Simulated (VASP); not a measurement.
# TiOs (Pm-3m) in VASP: further runs

The runs below take TiOs through single point, with r2SCAN.

Everything below comes from runs of VASP 6.6.1. Logs are shortened: lines on timing, memory, paths and dates and some standing lists are left out, and cuts for length are marked.

### Step 1. The cell of the first run

The structure is cubic, space group Pm-3m (No. 221). Conventional cell: a = 3.018 Å, b = 3.018 Å, c = 3.018 Å, α = 90.00°, β = 90.00°, γ = 90.00°. Within 3.4 Å of Ti (site symmetry m-3m) lie 8 Os at 2.61 Å and 6 Ti at 3.02 Å. Os (site symmetry m-3m) has 8 Ti at 2.61 Å and 6 Os at 3.02 Å within 3.4 Å.

### Step 2. Single point, r2SCAN (13.74 Å³/atom)

POSCAR reads:

```
TiOs
1.0
    3.0180286747      0.0000000000      0.0000000000
    0.0000000000      3.0180286747      0.0000000000
    0.0000000000      0.0000000000      3.0180286747
Ti Os
1 1
Direct
    0.5000000000      0.5000000000      0.5000000000
    0.0000000000      0.0000000000      0.0000000000
```

INCAR.step1 reads:

```
SYSTEM = TiOs
  PREC = Accurate
  ENCUT = 520
  ISMEAR = 0
  SIGMA = 0.1
  LREAL = .FALSE.
  LASPH = .TRUE.
  NELM = 60
  NBANDS = 17
  GGA = PE
  ALGO = Normal
  EDIFF = 1E-4
  LWAVE = .TRUE.
  LCHARG = .FALSE.
```

INCAR.step2 reads:

```
SYSTEM = TiOs
  PREC = Accurate
  ENCUT = 520
  EDIFF = 1E-6
  ISMEAR = 0
  SIGMA = 0.1
  LREAL = .FALSE.
  LASPH = .TRUE.
  NELM = 60
  ALGO = Normal
  ISIF = 2
  LWAVE = .FALSE.
  LCHARG = .TRUE.
  METAGGA = R2SCAN
  LMIXTAU = .TRUE.
  LELF = .TRUE.
  LVHAR = .TRUE.
  NBANDS = 17
  ISTART = 1
```

KPOINTS reads:

```
Automatic mesh
0
G
  14 14 14
  0 0 0
```

Potentials or basis: VASP PAW PBE potentials, release 64 (Ti_sv, Os).

Command:

```
$ cat potpaw_PBE.64/Ti_sv/POTCAR potpaw_PBE.64/Os/POTCAR > POTCAR
$ cp INCAR.step1 INCAR
$ mpirun -np 1 vasp_std > vasp.out
$ cp INCAR.step2 INCAR
$ mpirun -np 1 vasp_std > vasp.out
```

OUTCAR:

```text
SYSTEM = TiOs
   PREC = Accurate
   ENCUT = 520
   EDIFF = 1E-6
   ISMEAR = 0
   LREAL = .FALSE.
   LASPH = .TRUE.
   NELM = 60
   ISIF = 2
   METAGGA = R2SCAN
   ISTART = 1

 ion  position               nearest neighbor table
   1  0.500  0.500  0.500-   2 2.61   2 2.61   2 2.61   2 2.61   2 2.61   2 2.61   2 2.61   2 2.61

   2  0.000  0.000  0.000-   1 2.61   1 2.61   1 2.61   1 2.61   1 2.61   1 2.61   1 2.61   1 2.61

  LATTYP: Found a simple cubic cell.
 ALAT       =     3.0180286747

  Lattice vectors:

 A1 = (   3.0180286747,   0.0000000000,   0.0000000000)
 A2 = (   0.0000000000,   3.0180286747,   0.0000000000)
 A3 = (   0.0000000000,   0.0000000000,   3.0180286747)

Analysis of symmetry for initial positions (statically):
=====================================================================
 Subroutine PRICEL returns:
 Original cell was already a primitive cell.

 Routine SETGRP: Setting up the symmetry group for a
 simple cubic supercell.

 Subroutine GETGRP returns: Found 48 space group operations
 (whereof 48 operations were pure point group operations)
 out of a pool of 48 trial point group operations.

The static configuration has the point symmetry O_h .

Analysis of symmetry for dynamics (positions and initial velocities):
=====================================================================
 Subroutine PRICEL returns:
 Original cell was already a primitive cell.

 Routine SETGRP: Setting up the symmetry group for a
 simple cubic supercell.

 Subroutine GETGRP returns: Found 48 space group operations
 (whereof 48 operations were pure point group operations)
 out of a pool of 48 trial point group operations.

The dynamic configuration has the point symmetry O_h .

 Subroutine INISYM returns: Found 48 space group operations
 (whereof 48 operations are pure point group operations),
 and found     1 'primitive' translations

----------------------------------------------------------------------------------------

                                     Primitive cell

  volume of cell :      27.4897

  direct lattice vectors                    reciprocal lattice vectors
     3.018028675  0.000000000  0.000000000     0.331342114  0.000000000  0.000000000
     0.000000000  3.018028675  0.000000000     0.000000000  0.331342114  0.000000000
     0.000000000  0.000000000  3.018028675     0.000000000  0.000000000  0.331342114

[... 75 lines left out ...]
   ISTART =      1    job   : 0-new  1-cont  2-samecut
   ICHARG =      0    charge: 1-file 2-atom 10-const
   ISPIN  =      1    spin polarized calculation?
   LNONCOLLINEAR =      F non collinear calculations
   LSORBIT =      F    spin-orbit coupling
   LASPH  =      T    aspherical Exc in radial PAW
   ENCUT  =  520.0 eV  38.22 Ry    6.18 a.u.   5.61  5.61  5.61*2*pi/ulx,y,z
   NELM   =     60;   NELMIN=  2; NELMDL=  0     # of ELM steps
   EDIFF  = 0.1E-05   stopping-criterion for ELM
   LREAL  =      F    real-space projection
   EDIFFG = 0.1E-04   stopping-criterion for IOM
   NSW    =      0    number of steps for IOM
   IBRION =     -1    ionic relax: 0-MD 1-quasi-New 2-CG
   NFREE  =      0    steps in history (QN), initial steepest desc. (CG)
   ISIF   =      2    stress and relaxation
   ISYM   =      2    0-nonsym 1-usesym 2-fastsym
   POTIM  = 0.5000    time-step for ionic-motion
   TEBEG  =    0.0;   TEEND  =   0.0 temperature during run
   PSTRESS=    0.0 pullay stress
   NELECT =      20.0000    total number of electrons
   NUPDOWN=      -1.0000    fix difference up-down
   EMIN   =  10.00;   EMAX   =-10.00  energy-range for DOS
   EFERMI =   0.00;   METHOD = LEGACY
   ISMEAR =     0;   SIGMA  =   0.10  broadening in eV -4-tet -1-fermi 0-gaus
   EFERMI_NEDOS =   21; number of points for ismear=-14 and -15
   IALGO  =     38    algorithm
   IMIX   =      4    mixing-type and parameters
     AMIX     =   0.40;   BMIX     =  1.00
     AMIX_MAG =   1.60;   BMIX_MAG =  1.00
  volume/ion in A,a.u.               =      13.74        92.75
  Fermi-wavevector in a.u.,A,eV,Ry     =   1.472408  2.782447 29.497226  2.167985
  Thomas-Fermi vector in A             =   2.587426
   LORBIT       =      0    0 simple, 1 ext, 2 COOP (PROOUT), +10 PAW based schemes
   METAGGA = R2SCAN    functional components
   LHFCALC =     F    Hartree Fock is set to
   AEXX    =    0.0000 exact exchange contribution
   IVDW    =     0    specifies the selected vdW correction
   LEPSILON=     F    determine dielectric tensor
   LRPA    =     F    only Hartree local field effects (RPA)
 non-spin polarized calculation
 Gauss-broadening in eV      SIGMA  =   0.10
  energy-cutoff  :      520.00
  volume of cell :       27.49
 maximum number of plane-waves:       756
 NGX is ok and might be reduce to    24
   NGX = 11   NGY = 11   NGZ = 11

 number of electron      19.9999999 magnetization

 Free energy of the ion-electron system (eV)
  ---------------------------------------------------
  ext. energy  EPLUGINS =         0.00000000
  ---------------------------------------------------
  free energy    TOTEN  =       -67.51482926 eV

  energy without entropy =      -67.51292306  energy(sigma->0) =      -67.51387616

 E-fermi :  10.1757     XC(G=0): -14.6185

 val. band max:       10.1663574937   @ k =   0.5000   0.4286   0.1429
 cond. band min:      10.2055163952   @ k =   0.4286   0.4286   0.0000
 fundamental gap:      0.0391589015
 Fermi energy:        10.1757052909

 k-point     1 :       0.0000    0.0000    0.0000
  band No.  band energies     occupation
      1     -49.1040      2.00000
      2     -24.1936      2.00000
      3     -24.1936      2.00000
      4     -24.1936      2.00000
      5       0.8669      2.00000
      6       4.2172      2.00000
[... 457 lines left out ...]
      4     -24.1781      2.00000
      5       3.7750      2.00000
      6       5.4326      2.00000
[... 9 lines left out ...]
     16      15.9413      0.00000
     17      22.1916      0.00000

 [... further k-points ...]
[... 5 lines left out ...]
  --------------------------------------------------------------------------------------
  -------------------------------------------------------------------------------------
  Total        3.4122287      3.4122287      3.4122287     -0.0000000     -0.0000000      0.0000000
  in kB      198.8742812    198.8742812    198.8742812     -0.0000000     -0.0000000      0.0000000
  external PRESSURE =     198.8742812 kB  Pullay stress =       0.0000000 kB

 VOLUME and BASIS-vectors are now :
 -----------------------------------------------------------------------------
  energy-cutoff  :      520.00
  volume of cell :       27.49
      direct lattice vectors                 reciprocal lattice vectors
     3.018028675  0.000000000  0.000000000     0.331342114  0.000000000  0.000000000
     0.000000000  3.018028675  0.000000000     0.000000000  0.331342114  0.000000000
     0.000000000  0.000000000  3.018028675     0.000000000  0.000000000  0.331342114

 POSITION                                       TOTAL-FORCE (eV/Angst)
 -----------------------------------------------------------------------------------
      1.50901      1.50901      1.50901         0.000000      0.000000      0.000000
      0.00000      0.00000      0.00000         0.000000      0.000000      0.000000
 -----------------------------------------------------------------------------------
    total drift:                                0.000000      0.000000     -0.000000

  FREE ENERGIE OF THE ION-ELECTRON SYSTEM (eV)
  ---------------------------------------------------
  free  energy   TOTEN  =       -67.5148292577 eV

  energy  without entropy=      -67.5129230588  energy(sigma->0) =      -67.51387616
```

OUTCAR.step1:

```text
SYSTEM = TiOs
   PREC = Accurate
   ENCUT = 520
   ISMEAR = 0
   LREAL = .FALSE.
   LASPH = .TRUE.
[... 703 lines left out ...]
      1.50901      1.50901      1.50901         0.000000      0.000000      0.000000
      0.00000      0.00000      0.00000         0.000000      0.000000      0.000000
 -----------------------------------------------------------------------------------
    total drift:                                0.000000      0.000000     -0.000000

  FREE ENERGIE OF THE ION-ELECTRON SYSTEM (eV)
  ---------------------------------------------------
  free  energy   TOTEN  =       -20.3874499552 eV

  energy  without entropy=      -20.3850949351  energy(sigma->0) =      -20.38627245
```

OSZICAR.step1:

```text
N       E                     dE             d eps       ncg     rms          rms(c)
DAV:   1     0.181625764716E+03    0.18163E+03   -0.10602E+04  4160   0.138E+03
DAV:   2    -0.622384648671E+01   -0.18785E+03   -0.18001E+03  4335   0.394E+02
DAV:   3    -0.215769268332E+02   -0.15353E+02   -0.15074E+02  6281   0.102E+02
DAV:   4    -0.221951710664E+02   -0.61824E+00   -0.61560E+00  4909   0.163E+01
DAV:   5    -0.222143517232E+02   -0.19181E-01   -0.19177E-01  5309   0.252E+00    0.173E+01
DAV:   6    -0.209965749735E+02    0.12178E+01   -0.77676E+00  4305   0.303E+01    0.108E+01
DAV:   7    -0.205634097475E+02    0.43317E+00   -0.41967E+00  5867   0.164E+01    0.480E+00
DAV:   8    -0.203860149579E+02    0.17739E+00   -0.95821E-01  4378   0.101E+01    0.139E+00
DAV:   9    -0.203865324934E+02   -0.51754E-03   -0.84466E-02  4897   0.367E+00    0.413E-01
DAV:  10    -0.203873697644E+02   -0.83727E-03   -0.56005E-03  5659   0.692E-01    0.166E-01
DAV:  11    -0.203874499552E+02   -0.80191E-04   -0.70877E-04  4635   0.255E-01
   1 F= -.20387450E+02 E0= -.20386272E+02  d E =-.235502E-02
```

Wall time 3.9 min (1 thread of Oxide Virtual Turin-like, shared host); peak memory 0.15 GiB.

What came out:

```
Free energy            : -67.5148 eV
Pressure               : 19.9 GPa
Band gap on the k mesh : zero (bands 10 and 11 overlap by 1.55 eV)
```

Levels at points of the mesh, in eV from the Fermi level:
```tsv
k point	band 7	band 8	band 9	band 10	band 11	band 12	band 13	band 14
(0.00, 0.00, 0.00)	-5.96	-1.55	-1.55	-1.55	2.22	2.22	4.11	4.11
(0.50, 0.00, 0.00)	-3.67	-1.94	-1.94	-0.97	-0.21	0.72	0.72	2.18
(0.50, 0.50, 0.00)	-3.66	-3.66	0.97	0.97	1.40	1.56	2.51	3.41
(0.50, 0.50, 0.50)	-4.21	-1.78	-1.78	-1.78	1.70	1.70	3.50	3.50
```

Caveat: the cell stands under pressure; the PAW data sets were made with another functional, which shifts forces and pressure a little; spin-orbit coupling is left out, which moves the levels of the heavy elements.

### Step 3. Single point, r2SCAN (14.18 Å³/atom)

This run uses another cell than the first one, of 14.18 Å³/atom.

POSCAR reads:

```
TiOs
1.0
    3.0497997324      0.0000000000      0.0000000000
    0.0000000000      3.0497997324      0.0000000000
    0.0000000000      0.0000000000      3.0497997324
Ti Os
1 1
Direct
    0.5000000000      0.5000000000      0.5000000000
    0.0000000000      0.0000000000      0.0000000000
```

INCAR.step1 reads:

```
SYSTEM = TiOs
ALGO = Normal
EDIFF = 1E-4
ENCUT = 520
GGA = PE
ISMEAR = 0
LASPH = .True.
LCHARG = .False.
LREAL = .False.
LWAVE = .True.
NBANDS = 17
NELM = 80
PREC = Accurate
SIGMA = 0.1
```

INCAR.step2 reads:

```
SYSTEM = TiOs
ALGO = Normal
EDIFF = 1E-6
ENCUT = 520
ISIF = 2
ISMEAR = 0
ISTART = 1
LASPH = .True.
LCHARG = .False.
LMIXTAU = .True.
LREAL = .False.
LWAVE = .False.
METAGGA = R2SCAN
NBANDS = 17
NELM = 80
PREC = Accurate
SIGMA = 0.1
```

KPOINTS reads:

```
k-points
0
Gamma
  14 14 14
  0 0 0
```

Potentials or basis: VASP PAW PBE potentials, release 64 (Ti_sv, Os).

Command:

```
$ cat potpaw_PBE.64/Ti_sv/POTCAR potpaw_PBE.64/Os/POTCAR > POTCAR
$ cp INCAR.step1 INCAR
$ mpirun -np 1 vasp_std > vasp.out
$ cp INCAR.step2 INCAR
$ mpirun -np 1 vasp_std > vasp.out
```

It took 4.1 min on 1 thread of Oxide Virtual Turin-like, shared host; peak memory 0.16 GiB.

The run converged. Its results:

```
Free energy            : -67.5956 eV
Pressure               : 9.6 GPa
Band gap on the k mesh : zero (bands 10 and 11 overlap by 1.39 eV)
```

Levels at points of the mesh, in eV from the Fermi level:
```tsv
k point	band 6	band 7	band 8	band 9	band 10	band 11	band 12	band 13	band 14	band 15
(0.00, 0.00, 0.00)	-5.67	-5.67	-1.47	-1.47	-1.47	2.18	2.18	3.96	3.96	3.96
(0.50, 0.00, 0.00)	-3.90	-3.60	-1.86	-1.86	-0.84	-0.19	0.74	0.74	2.14	2.31
(0.50, 0.50, 0.00)	-5.78	-3.48	-3.48	0.90	0.90	1.36	1.51	2.45	3.31	4.55
(0.50, 0.50, 0.50)	-4.06	-4.06	-1.69	-1.69	-1.69	1.64	1.64	3.40	3.40	7.47
```

Caveat: the cell stands under pressure; the PAW data sets were made with another functional, which shifts forces and pressure a little; spin-orbit coupling is left out, which moves the levels of the heavy elements.

The gap in the log of VASP goes by the Fermi energy; the results here count the filled bands.